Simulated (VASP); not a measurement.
# Sr3Mg (Fm-3m) in VASP: further runs

Sr3Mg is run at these levels: PBEsol; tasks: relaxation of cell and atoms, single point.

Everything below comes from runs of VASP 6.6.1. Logs are shortened: lines on timing, memory, paths and dates and some standing lists are left out, and cuts for length are marked.

### 1 The cell of the first run

Symmetry: Fm-3m, No. 225, cubic system. The conventional cell has a = 8.892 Å, b = 8.892 Å, c = 8.892 Å, α = 90.00°, β = 90.00°, γ = 90.00°. Within 5.1 Å of Sr (site symmetry m-3m) lie 8 Sr at 3.85 Å and 6 Mg at 4.45 Å. Within 5.1 Å of Sr (site symmetry -43m) lie 10 Sr at 3.85 to 4.45 Å and 4 Mg at 3.85 Å. Mg (site symmetry m-3m) has 14 Sr at 3.85 to 4.45 Å within 5.1 Å.

### 2 Relaxation of cell and atoms, PBEsol, target pressure 10 GPa, at which the enthalpy is minimised

INCAR reads:

```
PREC     = Accurate       # precision mode
ENCUT    = 600            # plane-wave cutoff, eV
EDIFF    = 1E-6           # SCF threshold, eV
ISMEAR   = -1             # smearing method
SIGMA    = 0.1            # smearing width, eV
LREAL    = F              # projectors in reciprocal space
LASPH    = T              # aspherical terms in the spheres
NELM     = 60             # most SCF steps
ALGO     = Normal         # electronic algorithm
ISIF     = 3              # what is computed and relaxed
LWAVE    = F              # write WAVECAR
LCHARG   = F              # write CHGCAR
GGA      = PS             # functional
IBRION   = 2              # ionic algorithm
NSW      = 80             # ionic steps
EDIFFG   = -0.01          # ionic threshold
PSTRESS  = 100.0
```

KPOINTS reads:

```
Automatic mesh
0
Gamma
  5 5 5
```

POSCAR reads:

```
Sr3Mg
1.0
    0.0000000000      4.4459280000      4.4459280000
    4.4459280000      0.0000000000      4.4459280000
    4.4459280000      4.4459280000      0.0000000000
Sr Mg
3 1
Direct
    0.5000000000      0.5000000000      0.5000000000
    0.7500000000      0.7500000000      0.7500000000
    0.2500000000      0.2500000000      0.2500000000
    0.0000000000      0.0000000000      0.0000000000
```

Potentials or basis: VASP PAW PBE potentials, release 64 (Sr_sv, Mg).

Run with:

```
cat potpaw_PBE.64/Sr_sv/POTCAR potpaw_PBE.64/Mg/POTCAR > POTCAR
mpirun -np 1 vasp_std > vasp.out
```

OUTCAR:

```text
PREC = Accurate
   ENCUT = 600
   EDIFF = 1E-6
   ISMEAR = -1
   LREAL = F
   LASPH = T
   NELM = 60
   ISIF = 3
   GGA = PS
   IBRION = 2
   NSW = 80
   EDIFFG = -0.01
   PSTRESS = 100.0

 ion  position               nearest neighbor table
   1  0.500  0.500  0.500-   3 3.85   3 3.85   3 3.85   2 3.85   3 3.85   2 3.85   2 3.85   2 3.85

   2  0.750  0.750  0.750-   1 3.85   1 3.85   1 3.85   1 3.85   4 3.85   4 3.85   4 3.85   4 3.85
                             3 4.45   3 4.45   3 4.45   3 4.45   3 4.45   3 4.45
   3  0.250  0.250  0.250-   4 3.85   4 3.85   4 3.85   1 3.85   4 3.85   1 3.85   1 3.85   1 3.85
                             2 4.45   2 4.45   2 4.45   2 4.45   2 4.45   2 4.45
   4  0.000  0.000  0.000-   2 3.85   2 3.85   2 3.85   2 3.85   3 3.85   3 3.85   3 3.85   3 3.85

  LATTYP: Found a face centered cubic cell.
 ALAT       =     8.8918560000

  Lattice vectors:

 A1 = (   0.0000000000,   4.4459280000,   4.4459280000)
 A2 = (   4.4459280000,   0.0000000000,   4.4459280000)
 A3 = (   4.4459280000,   4.4459280000,   0.0000000000)

Analysis of symmetry for initial positions (statically):
=====================================================================
 Subroutine PRICEL returns:
 Original cell was already a primitive cell.

 Routine SETGRP: Setting up the symmetry group for a
 face centered cubic supercell.

 Subroutine GETGRP returns: Found 48 space group operations
 (whereof 48 operations were pure point group operations)
 out of a pool of 48 trial point group operations.

The static configuration has the point symmetry O_h .

Analysis of symmetry for dynamics (positions and initial velocities):
=====================================================================
 Subroutine PRICEL returns:
 Original cell was already a primitive cell.

 Routine SETGRP: Setting up the symmetry group for a
 face centered cubic supercell.

 Subroutine GETGRP returns: Found 48 space group operations
 (whereof 48 operations were pure point group operations)
 out of a pool of 48 trial point group operations.

The dynamic configuration has the point symmetry O_h .

 Subroutine INISYM returns: Found 48 space group operations
 (whereof 48 operations are pure point group operations),
 and found     1 'primitive' translations

----------------------------------------------------------------------------------------

                                     Primitive cell

  volume of cell :     175.7589

  direct lattice vectors                    reciprocal lattice vectors
     0.000000000  4.445928000  4.445928000    -0.112462460  0.112462460  0.112462460
     4.445928000  0.000000000  4.445928000     0.112462460 -0.112462460  0.112462460
[... 90 lines left out ...]
   EFERMI_NEDOS =   21; number of points for ismear=-14 and -15
   IALGO  =     38    algorithm
   IMIX   =      4    mixing-type and parameters
     AMIX     =   0.40;   BMIX     =  1.00
     AMIX_MAG =   1.60;   BMIX_MAG =  1.00
  volume/ion in A,a.u.               =      43.94       296.52
  Fermi-wavevector in a.u.,A,eV,Ry     =   0.927867  1.753414 11.713762  0.860937
  Thomas-Fermi vector in A             =   2.053983
   LORBIT       =      0    0 simple, 1 ext, 2 COOP (PROOUT), +10 PAW based schemes
   GGA     = PS    functional components
   LHFCALC =     F    Hartree Fock is set to
   AEXX    =    0.0000 exact exchange contribution
   IVDW    =     0    specifies the selected vdW correction
   LEPSILON=     F    determine dielectric tensor
   LRPA    =     F    only Hartree local field effects (RPA)
 conjugate gradient relaxation of ions
 non-spin polarized calculation
  energy-cutoff  :      600.00
  volume of cell :      175.76
 maximum number of plane-waves:      5961
 NGX is ok and might be reduce to    50
   NGX = 25   NGY = 25   NGZ = 25

--------------------------------------- Ionic step        1  -------------------------------------------

 number of electron      32.0000000 magnetization

 Free energy of the ion-electron system (eV)
  ---------------------------------------------------
  ext. energy  EPLUGINS =         0.00000000
  ---------------------------------------------------
  free energy    TOTEN  =        -7.10468826 eV

  energy without entropy =       -6.91653364  energy(sigma->0) =       -7.01061095

------------------------ aborting loop because EDIFF is reached ----------------------------------------

  FORCE on cell =-STRESS in cart. coord.  units (eV):
  Direction    XX          YY          ZZ          XY          YZ          ZX
  --------------------------------------------------------------------------------------
  -------------------------------------------------------------------------------------
  Total       -0.6037185     -0.6037185     -0.6037185      0.0000000     -0.0000000      0.0000000
  in kB       -5.5033585     -5.5033585     -5.5033585      0.0000000     -0.0000000      0.0000000
  external PRESSURE =    -105.5033585 kB  Pullay stress =     100.0000000 kB
[... 103 lines left out ...]
  energy  without entropy=       -5.7334019699  energy(sigma->0) =       -5.79848629

  enthalpy is  TOTEN    =         1.4796465703 eV   P V=        7.3432171835

[... ionic steps 4 to 14 ...]

--------------------------------------- Ionic step       15  -------------------------------------------

 number of electron      32.0000000 magnetization

------------------------ aborting loop because EDIFF is reached ----------------------------------------
[... 35 lines left out ...]
--------------------------------------- Ionic step       16  -------------------------------------------

 number of electron      32.0000000 magnetization

 E-fermi :   3.3846     XC(G=0):  -9.1941

 val. band max:        3.2939560534   @ k =   0.4000   0.2000   0.0000
 cond. band min:       3.5021264675   @ k =  -0.4000   0.4000   0.2000
 fundamental gap:      0.2081704141
 Fermi energy:         3.3846255642

 k-point     1 :       0.0000    0.0000    0.0000
  band No.  band energies     occupation
      1     -32.4505      2.00000
      2     -32.0486      2.00000
      3     -32.0399      2.00000
      4     -14.7195      2.00000
      5     -14.7195      2.00000
      6     -14.7195      2.00000
[... 258 lines left out ...]
--------------------------------------- Ionic step       17  -------------------------------------------

 number of electron      32.0000000 magnetization

 Free energy of the ion-electron system (eV)
  ---------------------------------------------------
  ext. energy  EPLUGINS =         0.00000000
  ---------------------------------------------------
  free energy    TOTEN  =        -5.90438609 eV

  energy without entropy =       -5.77415507  energy(sigma->0) =       -5.83927058

 E-fermi :   3.3915     XC(G=0):  -9.1996

 val. band max:        3.3000054339   @ k =   0.4000   0.2000   0.0000
 cond. band min:       3.5081911849   @ k =  -0.4000   0.4000   0.2000
 fundamental gap:      0.2081857510
 Fermi energy:         3.3915353092

 k-point     1 :       0.0000    0.0000    0.0000
  band No.  band energies     occupation
      1     -32.4420      2.00000
      2     -32.0391      2.00000
      3     -32.0304      2.00000
      4     -14.7120      2.00000
      5     -14.7120      2.00000
      6     -14.7120      2.00000
[... 254 lines left out ...]
  energy  without entropy=       -5.7741550743  energy(sigma->0) =       -5.83927058

  enthalpy is  TOTEN    =         1.4793350194 eV   P V=        7.3837211080

 reached required accuracy - stopping structural energy minimisation
```

OSZICAR:

```text
N       E                     dE             d eps       ncg     rms          rms(c)
DAV:   1     0.224923761080E+03    0.22492E+03   -0.15466E+04   400   0.149E+03
DAV:   2     0.135307421441E+02   -0.21139E+03   -0.20661E+03   464   0.312E+02
DAV:   3    -0.573306166590E+01   -0.19264E+02   -0.18949E+02   664   0.726E+01
[... 109 lines left out ...]
DAV:   2    -0.590449676823E+01    0.23244E-03   -0.12509E-03   540   0.229E-01    0.706E-02
DAV:   3    -0.590436195694E+01    0.13481E-03   -0.44021E-04   688   0.117E-01    0.607E-02
DAV:   4    -0.590437498548E+01   -0.13029E-04   -0.21777E-05   472   0.272E-02    0.316E-02
DAV:   5    -0.590438517198E+01   -0.10187E-04   -0.42423E-05   636   0.307E-02    0.733E-03
DAV:   6    -0.590438608864E+01   -0.91667E-06   -0.12739E-06   288   0.696E-03
  17 F= 0.14793350E+01 E0= 0.15444505E+01  d E =-.222427E-03
```

It took 5.6 min on 1 thread of Intel Xeon 8481C, shared host; peak memory 0.39 GiB.

Results:

| Item | Value |
| --- | --- |
| Free energy | -5.9044 eV |
| Relaxed volume | 29.58 Å³/atom |
| Relaxed cell | a = 5.510 Å, b = 5.510 Å, c = 5.510 Å, α = 60.00°, β = 60.00°, γ = 60.00° |
| Space group after relaxing (to 0.1 Å) | Fm-3m (No. 225) |
| Energy change on relaxing (the run minimises the enthalpy) | +300.1 meV/atom |
| Ionic steps | 17 |
| Pressure after relaxing | 10.0 GPa |
| Band gap on the k mesh | zero (bands 16 and 17 overlap by 0.28 eV) |

Step by step:
| step | energy change (eV) | largest force (eV/Å) | pressure (GPa) | volume (Å³) |
| --- | --- | --- | --- | --- |
| 1 | 0.0000 | 0.0000 | -0.55 | 175.76 |
| 2 | 1.6436 | 0.0000 | 12.49 | 111.95 |
| 3 | 1.2411 | 0.0000 | 10.20 | 117.65 |
| 4 | 1.1778 | 0.0000 | 9.82 | 118.66 |
| 5 | 1.1782 | 0.0000 | 9.81 | 118.66 |
| 6 | 1.1793 | 0.0000 | 9.83 | 118.64 |
| 7 | 1.1793 | 0.0000 | 9.83 | 118.64 |
| 8 | 1.1793 | 0.0000 | 9.83 | 118.64 |
| 9 | 1.1794 | 0.0000 | 9.83 | 118.64 |
| 10 | 1.1794 | 0.0000 | 9.83 | 118.64 |
| 11 | 1.1796 | 0.0000 | 9.83 | 118.64 |
| 12 | 1.1799 | 0.0000 | 9.82 | 118.63 |
| 13 | 1.1806 | 0.0000 | 9.83 | 118.62 |
| 14 | 1.1819 | 0.0000 | 9.84 | 118.60 |
| 15 | 1.1845 | 0.0000 | 9.86 | 118.56 |
| 16 | 1.1898 | 0.0000 | 9.89 | 118.47 |
| 17 | 1.2003 | 0.0000 | 9.95 | 118.30 |

Final structure:
```cif
data_structure
_symmetry_space_group_name_H-M 'P 1'
_symmetry_Int_Tables_number 1
_cell_length_a 5.5102
_cell_length_b 5.5102
_cell_length_c 5.5102
_cell_angle_alpha 60.000
_cell_angle_beta 60.000
_cell_angle_gamma 60.000
_cell_volume 118.30
loop_
_atom_site_label
_atom_site_type_symbol
_atom_site_fract_x
_atom_site_fract_y
_atom_site_fract_z
_atom_site_occupancy
Sr1 Sr 0.50000 0.50000 0.50000 1
Sr2 Sr 0.75000 0.75000 0.75000 1
Sr3 Sr 0.25000 0.25000 0.25000 1
Mg1 Mg 0.00000 0.00000 0.00000 1
```

Levels at points of the mesh, in eV from the Fermi level:
| k point | band 12 | band 13 | band 14 | band 15 | band 16 | band 17 | band 18 | band 19 | band 20 |
| --- | --- | --- | --- | --- | --- | --- | --- | --- | --- |
| (0.00, 0.00, 0.00) | -17.32 | -4.80 | -0.47 | -0.47 | -0.15 | -0.15 | -0.15 | 1.63 | 1.63 |

Caveat: the cell is relaxed towards a set pressure, so the run minimises the enthalpy, not the energy; the volume moved by over 15 % at a fixed basis, so the end points are rough; the PAW data sets were made with another functional, which shifts forces and pressure a little.

### 3 Single point, PBEsol

This run uses another cell than the first one, of 33.74 Å³/atom.

INCAR reads:

```
PREC     = Accurate       # precision mode
ENCUT    = 520            # plane-wave cutoff, eV
EDIFF    = 1E-6           # SCF threshold, eV
ISMEAR   = -1             # smearing method
SIGMA    = 0.1            # smearing width, eV
LREAL    = False          # projectors in reciprocal space
LASPH    = True           # aspherical terms in the spheres
NELM     = 100            # most SCF steps
ALGO     = Normal         # electronic algorithm
ISIF     = 2              # what is computed and relaxed
LWAVE    = False          # write WAVECAR
LCHARG   = False          # write CHGCAR
GGA      = PS             # functional
NBANDS   = 24             # bands
```

KPOINTS is that of step 2.

POSCAR reads:

```
Sr3Mg
1.0
    0.0000000000      4.0712428011      4.0712428011
    4.0712428011      0.0000000000      4.0712428011
    4.0712428011      4.0712428011      0.0000000000
Sr Mg
3 1
Direct
    0.5000000000      0.5000000000      0.5000000000
    0.7500000000      0.7500000000      0.7500000000
    0.2500000000      0.2500000000      0.2500000000
    0.0000000000      0.0000000000      0.0000000000
```

Potentials or basis: VASP PAW PBE potentials, release 64 (Sr_sv, Mg).

Run with:

```
cat potpaw_PBE.64/Sr_sv/POTCAR potpaw_PBE.64/Mg/POTCAR > POTCAR
mpirun -np 1 vasp_std > vasp.out
```

Wall time 48 s (1 thread of Intel Xeon 8481C, shared host); peak memory 0.32 GiB.

It converged, with:

```
Free energy            : -6.6634 eV
Pressure               : 5.0 GPa
Band gap on the k mesh : zero (bands 16 and 17 overlap by 0.22 eV)
```

Levels at points of the mesh, in eV from the Fermi level:
```
           k point  band 12  band 13  band 14  band 15  band 16  band 17  band 18  band 19  band 20  band 21
(0.00, 0.00, 0.00)   -17.60    -4.63    -0.23    -0.23    -0.12    -0.12    -0.12     1.38     1.38     1.38
```

Caveat: the cell stands under pressure; the PAW data sets were made with another functional, which shifts forces and pressure a little.

### 4 Single point, PBEsol

This run uses another cell than the first one, of 29.48 Å³/atom.

INCAR reads:

```
PREC = Accurate
ENCUT = 520
EDIFF = 1E-7
ISMEAR = -1
SIGMA = 0.1
LREAL = False
LASPH = True
NELM = 100
ALGO = Normal
ISIF = 2
LWAVE = False
LCHARG = False
GGA = PS
NBANDS = 24
```

KPOINTS reads:

```
regular mesh
0
Gamma
  5 5 5
```

POSCAR reads:

```
Sr3Mg
1.0
    0.0000000000      3.8919012949      3.8919012949
    3.8919012949      0.0000000000      3.8919012949
    3.8919012949      3.8919012949      0.0000000000
Sr Mg
3 1
Direct
    0.5000000000      0.5000000000      0.5000000000
    0.7500000000      0.7500000000      0.7500000000
    0.2500000000      0.2500000000      0.2500000000
    0.0000000000      0.0000000000      0.0000000000
```

Run with:

```
cat potpaw_PBE.64/Sr_sv/POTCAR potpaw_PBE.64/Mg/POTCAR > POTCAR
mpirun -np 1 vasp_std > vasp.out
```

It took 23 s on 1 thread of Intel Xeon 8481C, shared host; peak memory 0.25 GiB.

The run converged. Its results:

| Property | Result |
| --- | --- |
| Free energy | -5.8780 eV |
| Pressure | 10.1 GPa |
| Band gap on the k mesh | zero (bands 16 and 17 overlap by 0.28 eV) |

Levels at points of the mesh, in eV from the Fermi level:
```
           k point  band 14  band 15  band 16  band 17  band 18  band 19
(0.00, 0.00, 0.00)    -0.48    -0.48    -0.15    -0.15    -0.15     1.64
```

Caveat: the cell stands under pressure; the PAW data sets were made with another functional, which shifts forces and pressure a little.

(Part 1 of 2 ends here.)

The gap in the log of VASP goes by the Fermi energy; the results here count the filled bands.